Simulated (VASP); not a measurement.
# TaAl3 (I4/mmm) in VASP: further runs

Runs on TaAl3. Level: PBEsol. Tasks: single point.

All numbers are computed with VASP 6.6.1; they aren't measurements. Logs are shortened: lines on timing, memory, paths and dates and some standing lists are left out, and cuts for length are marked.

## (1) The cell of the first run

The structure is tetragonal, space group I4/mmm (No. 139). The conventional cell has a = 3.908 Å, b = 3.908 Å, c = 9.034 Å, α = 90.00°, β = 90.00°, γ = 90.00°. Ta (site symmetry 4/mmm) has 12 Al at 2.76 to 2.99 Å within 3.6 Å. Al (site symmetry 4/mmm) has 4 Ta at 2.76 Å and 8 Al at 2.99 Å within 3.6 Å. Within 3.6 Å of Al (site symmetry -4m2) lie 8 Al at 2.76 to 2.99 Å and 4 Ta at 2.99 Å.

## (2) Single point, PBEsol (17.25 Å³/atom)

File INCAR:

```
ALGO     = Fast           # electronic algorithm
EDIFF    = 1E-6           # SCF threshold, eV
ENCUT    = 520            # plane-wave cutoff, eV
GGA      = PS             # functional
ISIF     = 2              # what is computed and relaxed
ISMEAR   = 0              # smearing method
LASPH    = True           # aspherical terms in the spheres
LCHARG   = False          # write CHGCAR
LREAL    = False          # projectors in reciprocal space
LWAVE    = False          # write WAVECAR
NBANDS   = 18             # bands
NELM     = 60             # most SCF steps
PREC     = Accurate       # precision mode
SIGMA    = 0.15           # smearing width, eV
```

File KPOINTS:

```
k-points
0
Gamma
  16 16 16
```

File POSCAR:

```
TaAl3
1.0
   -1.9539748503      1.9539748503      4.5170036614
    1.9539748503     -1.9539748503      4.5170036614
    1.9539748503      1.9539748503     -4.5170036614
Ta Al
1 3
Direct
    0.5000000000      0.5000000000      0.0000000000
    0.0000000000      0.0000000000      0.0000000000
    0.7500000000      0.2500000000      0.5000000000
    0.2500000000      0.7500000000      0.5000000000
```

Potentials or basis: VASP PAW PBE potentials, release 64 (Ta_pv, Al).

Started as:

```
cat potpaw_PBE.64/Ta_pv/POTCAR potpaw_PBE.64/Al/POTCAR > POTCAR
mpirun -np 1 vasp_std > vasp.out
```

OUTCAR:

```text
EDIFF = 1E-6
   ENCUT = 520
   GGA = PS
   ISIF = 2
   ISMEAR = 0
   LASPH = True
   LREAL = False
   NELM = 60
   PREC = Accurate

 ion  position               nearest neighbor table
   1  0.500  0.500  0.000-   2 2.76   2 2.76   2 2.76   2 2.76   4 2.99   3 2.99   4 2.99   3 2.99
                             4 2.99   4 2.99   3 2.99   3 2.99
   2  0.000  0.000  0.000-   1 2.76   1 2.76   1 2.76   1 2.76   4 2.99   3 2.99   4 2.99   4 2.99
                             3 2.99   3 2.99   4 2.99   3 2.99
   3  0.750  0.250  0.500-   4 2.76   4 2.76   4 2.76   4 2.76   2 2.99   1 2.99   2 2.99   2 2.99
                             1 2.99   1 2.99   2 2.99   1 2.99
   4  0.250  0.750  0.500-   3 2.76   3 2.76   3 2.76   3 2.76   2 2.99   1 2.99   2 2.99   1 2.99
                             2 2.99   2 2.99   1 2.99   1 2.99

  LATTYP: Found a body centered tetragonal cell.
 ALAT       =     3.9079497006
 C/A-ratio  =     2.3117000000

  Lattice vectors:

 A1 = (  -1.9539748503,   1.9539748503,   4.5170036614)
 A2 = (   1.9539748503,  -1.9539748503,   4.5170036614)
 A3 = (   1.9539748503,   1.9539748503,  -4.5170036614)

Analysis of symmetry for initial positions (statically):
=====================================================================
 Subroutine PRICEL returns:
 Original cell was already a primitive cell.

 Routine SETGRP: Setting up the symmetry group for a
 body centered tetragonal supercell.

 Subroutine GETGRP returns: Found 16 space group operations
 (whereof 16 operations were pure point group operations)
 out of a pool of 16 trial point group operations.

The static configuration has the point symmetry D_4h.

Analysis of symmetry for dynamics (positions and initial velocities):
=====================================================================
 Subroutine PRICEL returns:
 Original cell was already a primitive cell.

 Routine SETGRP: Setting up the symmetry group for a
 body centered tetragonal supercell.

 Subroutine GETGRP returns: Found 16 space group operations
 (whereof 16 operations were pure point group operations)
 out of a pool of 16 trial point group operations.

The dynamic configuration has the point symmetry D_4h.

 Subroutine INISYM returns: Found 16 space group operations
 (whereof 16 operations are pure point group operations),
 and found     1 'primitive' translations

----------------------------------------------------------------------------------------

                                     Primitive cell

  volume of cell :      68.9840

  direct lattice vectors                    reciprocal lattice vectors
    -1.953974850  1.953974850  4.517003661     0.000000000  0.255888657  0.110692848
     1.953974850 -1.953974850  4.517003661     0.255888657  0.000000000  0.110692848
     1.953974850  1.953974850 -4.517003661     0.255888657  0.255888657  0.000000000

  length of vectors
     5.295220251  5.295220251  5.295220251     0.278804432  0.278804432  0.361881209

  position of ions in fractional coordinates (direct lattice)
     0.500000000  0.500000000  0.000000000
     0.000000000  0.000000000  0.000000000
     0.750000000  0.250000000  0.500000000
     0.250000000  0.750000000  0.500000000

  ion indices of the primitive-cell ions
   primitive index   ion index
                 1           1
                 2           2
                 3           3
                 4           4

----------------------------------------------------------------------------------------

 KPOINTS: k-points

Automatic generation of k-mesh.
 Grid dimensions read from file:
 generate k-points for:   16   16   16

 Generating k-lattice:

  Cartesian coordinates                     Fractional coordinates (reciprocal lattice)
     0.000000000  0.015993041  0.006918303     0.062500000  0.000000000  0.000000000
     0.015993041  0.000000000  0.006918303     0.000000000  0.062500000  0.000000000
     0.015993041  0.015993041  0.000000000     0.000000000  0.000000000  0.062500000

  Length of vectors
     0.017425277  0.017425277  0.022617576

  Shift w.r.t. Gamma in fractional coordinates (k-lattice)
     0.000000000  0.000000000  0.000000000

 Subroutine IBZKPT returns following result:
 ===========================================

 Found    349 irreducible k-points:

 Following reciprocal coordinates:
            Coordinates               Weight
  0.000000  0.000000  0.000000      1.000000
  0.062500 -0.000000  0.000000      8.000000
  0.125000 -0.000000  0.000000      8.000000
  0.187500  0.000000  0.000000      8.000000
  0.250000 -0.000000  0.000000      8.000000
  0.312500 -0.000000  0.000000      8.000000
[... 16 lines left out ...]
 -0.125000  0.062500 -0.000000     16.000000
 -0.062500  0.062500  0.000000      4.000000
 [... further k-points ...]
   k-points           NKPTS =    349   k-points in BZ     NKDIM =    349   number of bands    NBANDS=     18
   number of dos      NEDOS =    301   number of ions     NIONS =      4
   total plane-waves  NPLWV =  64000
   dimension x,y,z NGX =    40 NGY =   40 NGZ =   40
   dimension x,y,z NGXF=    80 NGYF=   80 NGZF=   80
   ions per type =               1   3
   NGX,Y,Z   is equivalent  to a cutoff of  12.56, 12.56, 12.56 a.u.
   NGXF,Y,Z  is equivalent  to a cutoff of  25.12, 25.12, 25.12 a.u.
 SYSTEM =  unknown system
   PREC   = accura    normal or accurate (medium, high low for compatibility)
   ISTART =      0    job   : 0-new  1-cont  2-samecut
   ICHARG =      2    charge: 1-file 2-atom 10-const
   ISPIN  =      1    spin polarized calculation?
   LNONCOLLINEAR =      F non collinear calculations
   LSORBIT =      F    spin-orbit coupling
   LASPH  =      T    aspherical Exc in radial PAW
   ENCUT  =  520.0 eV  38.22 Ry    6.18 a.u.   9.85  9.85  9.85*2*pi/ulx,y,z
   NELM   =     60;   NELMIN=  2; NELMDL= -5     # of ELM steps
   EDIFF  = 0.1E-05   stopping-criterion for ELM
   LREAL  =      F    real-space projection
[... 7 lines left out ...]
   TEBEG  =    0.0;   TEEND  =   0.0 temperature during run
   PSTRESS=    0.0 pullay stress
   NELECT =      20.0000    total number of electrons
   NUPDOWN=      -1.0000    fix difference up-down
   EMIN   =  10.00;   EMAX   =-10.00  energy-range for DOS
   EFERMI =   0.00;   METHOD = LEGACY
   ISMEAR =     0;   SIGMA  =   0.15  broadening in eV -4-tet -1-fermi 0-gaus
   EFERMI_NEDOS =   21; number of points for ismear=-14 and -15
   IALGO  =     68    algorithm
   IMIX   =      4    mixing-type and parameters
     AMIX     =   0.40;   BMIX     =  1.00
     AMIX_MAG =   1.60;   BMIX_MAG =  1.00
  volume/ion in A,a.u.               =      17.25       116.38
  Fermi-wavevector in a.u.,A,eV,Ry     =   1.083516  2.047549 15.973337  1.174007
  Thomas-Fermi vector in A             =   2.219584
   LORBIT       =      0    0 simple, 1 ext, 2 COOP (PROOUT), +10 PAW based schemes
   GGA     = PS    functional components
   LHFCALC =     F    Hartree Fock is set to
   AEXX    =    0.0000 exact exchange contribution
   IVDW    =     0    specifies the selected vdW correction
   LEPSILON=     F    determine dielectric tensor
   LRPA    =     F    only Hartree local field effects (RPA)
 non-spin polarized calculation
 RMM-DIIS sequential band-by-band and
 Gauss-broadening in eV      SIGMA  =   0.15
  energy-cutoff  :      520.00
  volume of cell :       68.98
 maximum number of plane-waves:      1876
   NGX = 19   NGY = 19   NGZ = 19

 number of electron      20.0000000 magnetization

 Free energy of the ion-electron system (eV)
  ---------------------------------------------------
  ext. energy  EPLUGINS =         0.00000000
  ---------------------------------------------------
  free energy    TOTEN  =       -25.80883661 eV

  energy without entropy =      -25.79897230  energy(sigma->0) =      -25.80390445

 E-fermi :   7.1808     XC(G=0): -10.8316

 val. band max:        7.1805524352   @ k =  -0.4375   0.5000   0.4375
 cond. band min:       7.1923175557   @ k =  -0.4375   0.4375   0.3750
 fundamental gap:      0.0117651205
 Fermi energy:         7.1808397382

 k-point     1 :       0.0000    0.0000    0.0000
  band No.  band energies     occupation
      1     -27.3483      2.00000
      2     -27.3483      2.00000
      3     -27.1961      2.00000
      4      -3.2601      2.00000
      5       2.9768      2.00000
      6       4.0449      2.00000
[... 10 lines left out ...]
     17      11.4015      0.00000
     18      12.6070      0.00000

 k-point     2 :       0.0625   -0.0000    0.0000
  band No.  band energies     occupation
      1     -27.3497      2.00000
      2     -27.3482      2.00000
      3     -27.1960      2.00000
      4      -3.2097      2.00000
      5       2.9135      2.00000
      6       4.0853      2.00000
[... 10 lines left out ...]
     17      11.5802      0.00000
     18      12.7701      0.00000

 k-point     3 :       0.1250   -0.0000    0.0000
  band No.  band energies     occupation
      1     -27.3538      2.00000
      2     -27.3480      2.00000
      3     -27.1958      2.00000
      4      -3.0592      2.00000
      5       2.7602      2.00000
      6       4.0395      2.00000
[... 10 lines left out ...]
     17      11.9911      0.00000
     18      13.1915      0.00000

 k-point     4 :       0.1875    0.0000    0.0000
  band No.  band energies     occupation
      1     -27.3598      2.00000
      2     -27.3475      2.00000
      3     -27.1954      2.00000
      4      -2.8108      2.00000
      5       2.5523      2.00000
      6       3.6490      2.00000
[... 10 lines left out ...]
     17      12.2701      0.00000
     18      13.4378      0.00000

 k-point     5 :       0.2500   -0.0000    0.0000
  band No.  band energies     occupation
      1     -27.3668      2.00000
      2     -27.3470      2.00000
      3     -27.1950      2.00000
      4      -2.4684      2.00000
      5       2.2496      2.00000
      6       3.1628      2.00000
[... 10 lines left out ...]
     17      12.2751      0.00000
     18      12.8580      0.00000

 k-point     6 :       0.3125   -0.0000    0.0000
  band No.  band energies     occupation
      1     -27.3739      2.00000
      2     -27.3466      2.00000
      3     -27.1946      2.00000
      4      -2.0373      2.00000
      5       1.7530      2.00000
      6       2.8230      2.00000
[... 10 lines left out ...]
     17      12.4874      0.00000
     18      12.4984      0.00000

 k-point     7 :       0.3750    0.0000    0.0000
  band No.  band energies     occupation
      1     -27.3799      2.00000
      2     -27.3462      2.00000
      3     -27.1942      2.00000
      4      -1.5244      2.00000
      5       1.0990      2.00000
      6       2.6490      2.00000
[... 10 lines left out ...]
     17      12.4929      0.00000
     18      12.8686      0.00000

 k-point     8 :       0.4375   -0.0000    0.0000
  band No.  band energies     occupation
      1     -27.3839      2.00000
      2     -27.3459      2.00000
      3     -27.1940      2.00000
      4      -0.9393      2.00000
      5       0.3982      2.00000
      6       2.5658      2.00000
[... 10 lines left out ...]
     17      12.0036      0.00000
     18      13.3157      0.00000
[... 229 lines left out ...]
     17      12.3512      0.00000
     18      12.9815      0.00000

 k-point    20 :      -0.3125    0.0625   -0.0000
  band No.  band energies     occupation
      1     -27.3737      2.00000
      2     -27.3479      2.00000
      3     -27.1943      2.00000
      4      -2.0639      2.00000
      5       1.9012      2.00000
      6       3.1048      2.00000
[... 10 lines left out ...]
     17      12.2864      0.00000
     18      12.8091      0.00000

 k-point    21 :      -0.2500    0.0625    0.0000
  band No.  band energies     occupation
      1     -27.3667      2.00000
      2     -27.3484      2.00000
      3     -27.1948      2.00000
      4      -2.4808      2.00000
      5       2.4706      2.00000
      6       3.3580      2.00000
[... 10 lines left out ...]
     17      12.1349      0.00000
     18      13.0638      0.00000

 k-point    22 :      -0.1875    0.0625    0.0000
  band No.  band energies     occupation
      1     -27.3596      2.00000
      2     -27.3489      2.00000
      3     -27.1952      2.00000
      4      -2.8080      2.00000
      5       2.8558      2.00000
      6       3.6650      2.00000
[... 10 lines left out ...]
     17      12.3117      0.00000
     18      13.0954      0.00000

 k-point    23 :      -0.1250    0.0625   -0.0000
  band No.  band energies     occupation
      1     -27.3536      2.00000
      2     -27.3493      2.00000
      3     -27.1956      2.00000
      4      -3.0406      2.00000
      5       3.0471      2.00000
      6       3.8770      2.00000
[... 10 lines left out ...]
     17      12.0801      0.00000
     18      13.0971      0.00000

 k-point    24 :      -0.0625    0.0625    0.0000
  band No.  band energies     occupation
      1     -27.3497      2.00000
      2     -27.3495      2.00000
      3     -27.1959      2.00000
      4      -3.1752      2.00000
      5       3.0575      2.00000
      6       3.9465      2.00000
[... 10 lines left out ...]
     17      11.6815      0.00000
     18      12.9076      0.00000

 [... further k-points ...]

------------------------ aborting loop because EDIFF is reached ----------------------------------------

  FORCE on cell =-STRESS in cart. coord.  units (eV):
  Direction    XX          YY          ZZ          XY          YZ          ZX
  --------------------------------------------------------------------------------------
  -------------------------------------------------------------------------------------
  Total       -3.7366001     -3.7366001     -6.7938077      0.0000000      0.0000000     -0.0000000
  in kB      -86.7838336    -86.7838336   -157.7885417      0.0000000      0.0000000     -0.0000000
  external PRESSURE =    -110.4520696 kB  Pullay stress =       0.0000000 kB

 VOLUME and BASIS-vectors are now :
 -----------------------------------------------------------------------------
  energy-cutoff  :      520.00
  volume of cell :       68.98
      direct lattice vectors                 reciprocal lattice vectors
    -1.953974850  1.953974850  4.517003661     0.000000000  0.255888657  0.110692848
     1.953974850 -1.953974850  4.517003661     0.255888657  0.000000000  0.110692848
     1.953974850  1.953974850 -4.517003661     0.255888657  0.255888657  0.000000000

 POSITION                                       TOTAL-FORCE (eV/Angst)
 -----------------------------------------------------------------------------------
      0.00000      0.00000      4.51700        -0.000000      0.000000      0.000000
      0.00000      0.00000      0.00000        -0.000000      0.000000      0.000000
     -0.00000      1.95397      2.25850         0.000000     -0.000000     -0.000000
      1.95397     -0.00000      2.25850        -0.000000      0.000000     -0.000000
 -----------------------------------------------------------------------------------
    total drift:                               -0.000000     -0.000000      0.000000

  FREE ENERGIE OF THE ION-ELECTRON SYSTEM (eV)
  ---------------------------------------------------
  free  energy   TOTEN  =       -25.8088366077 eV

  energy  without entropy=      -25.7989722985  energy(sigma->0) =      -25.80390445
```

Run time: 4.3 min. Hardware: 1 thread of Intel Xeon 6975P-C (Granite Rapids), shared host; peak memory 0.55 GiB.

Results:

```yaml
Free_energy: -25.8088 eV
Pressure: -11.0 GPa
Band_gap_on_the_k_mesh: zero (bands 10 and 11 overlap by 0.63 eV)
```

Caveat: the stress differs along the axes, from -16 to -9 GPa; the PAW data sets were made with another functional, which shifts forces and pressure a little; spin-orbit coupling is left out, which moves the levels of the heavy elements.

[end of part 1 of 2]
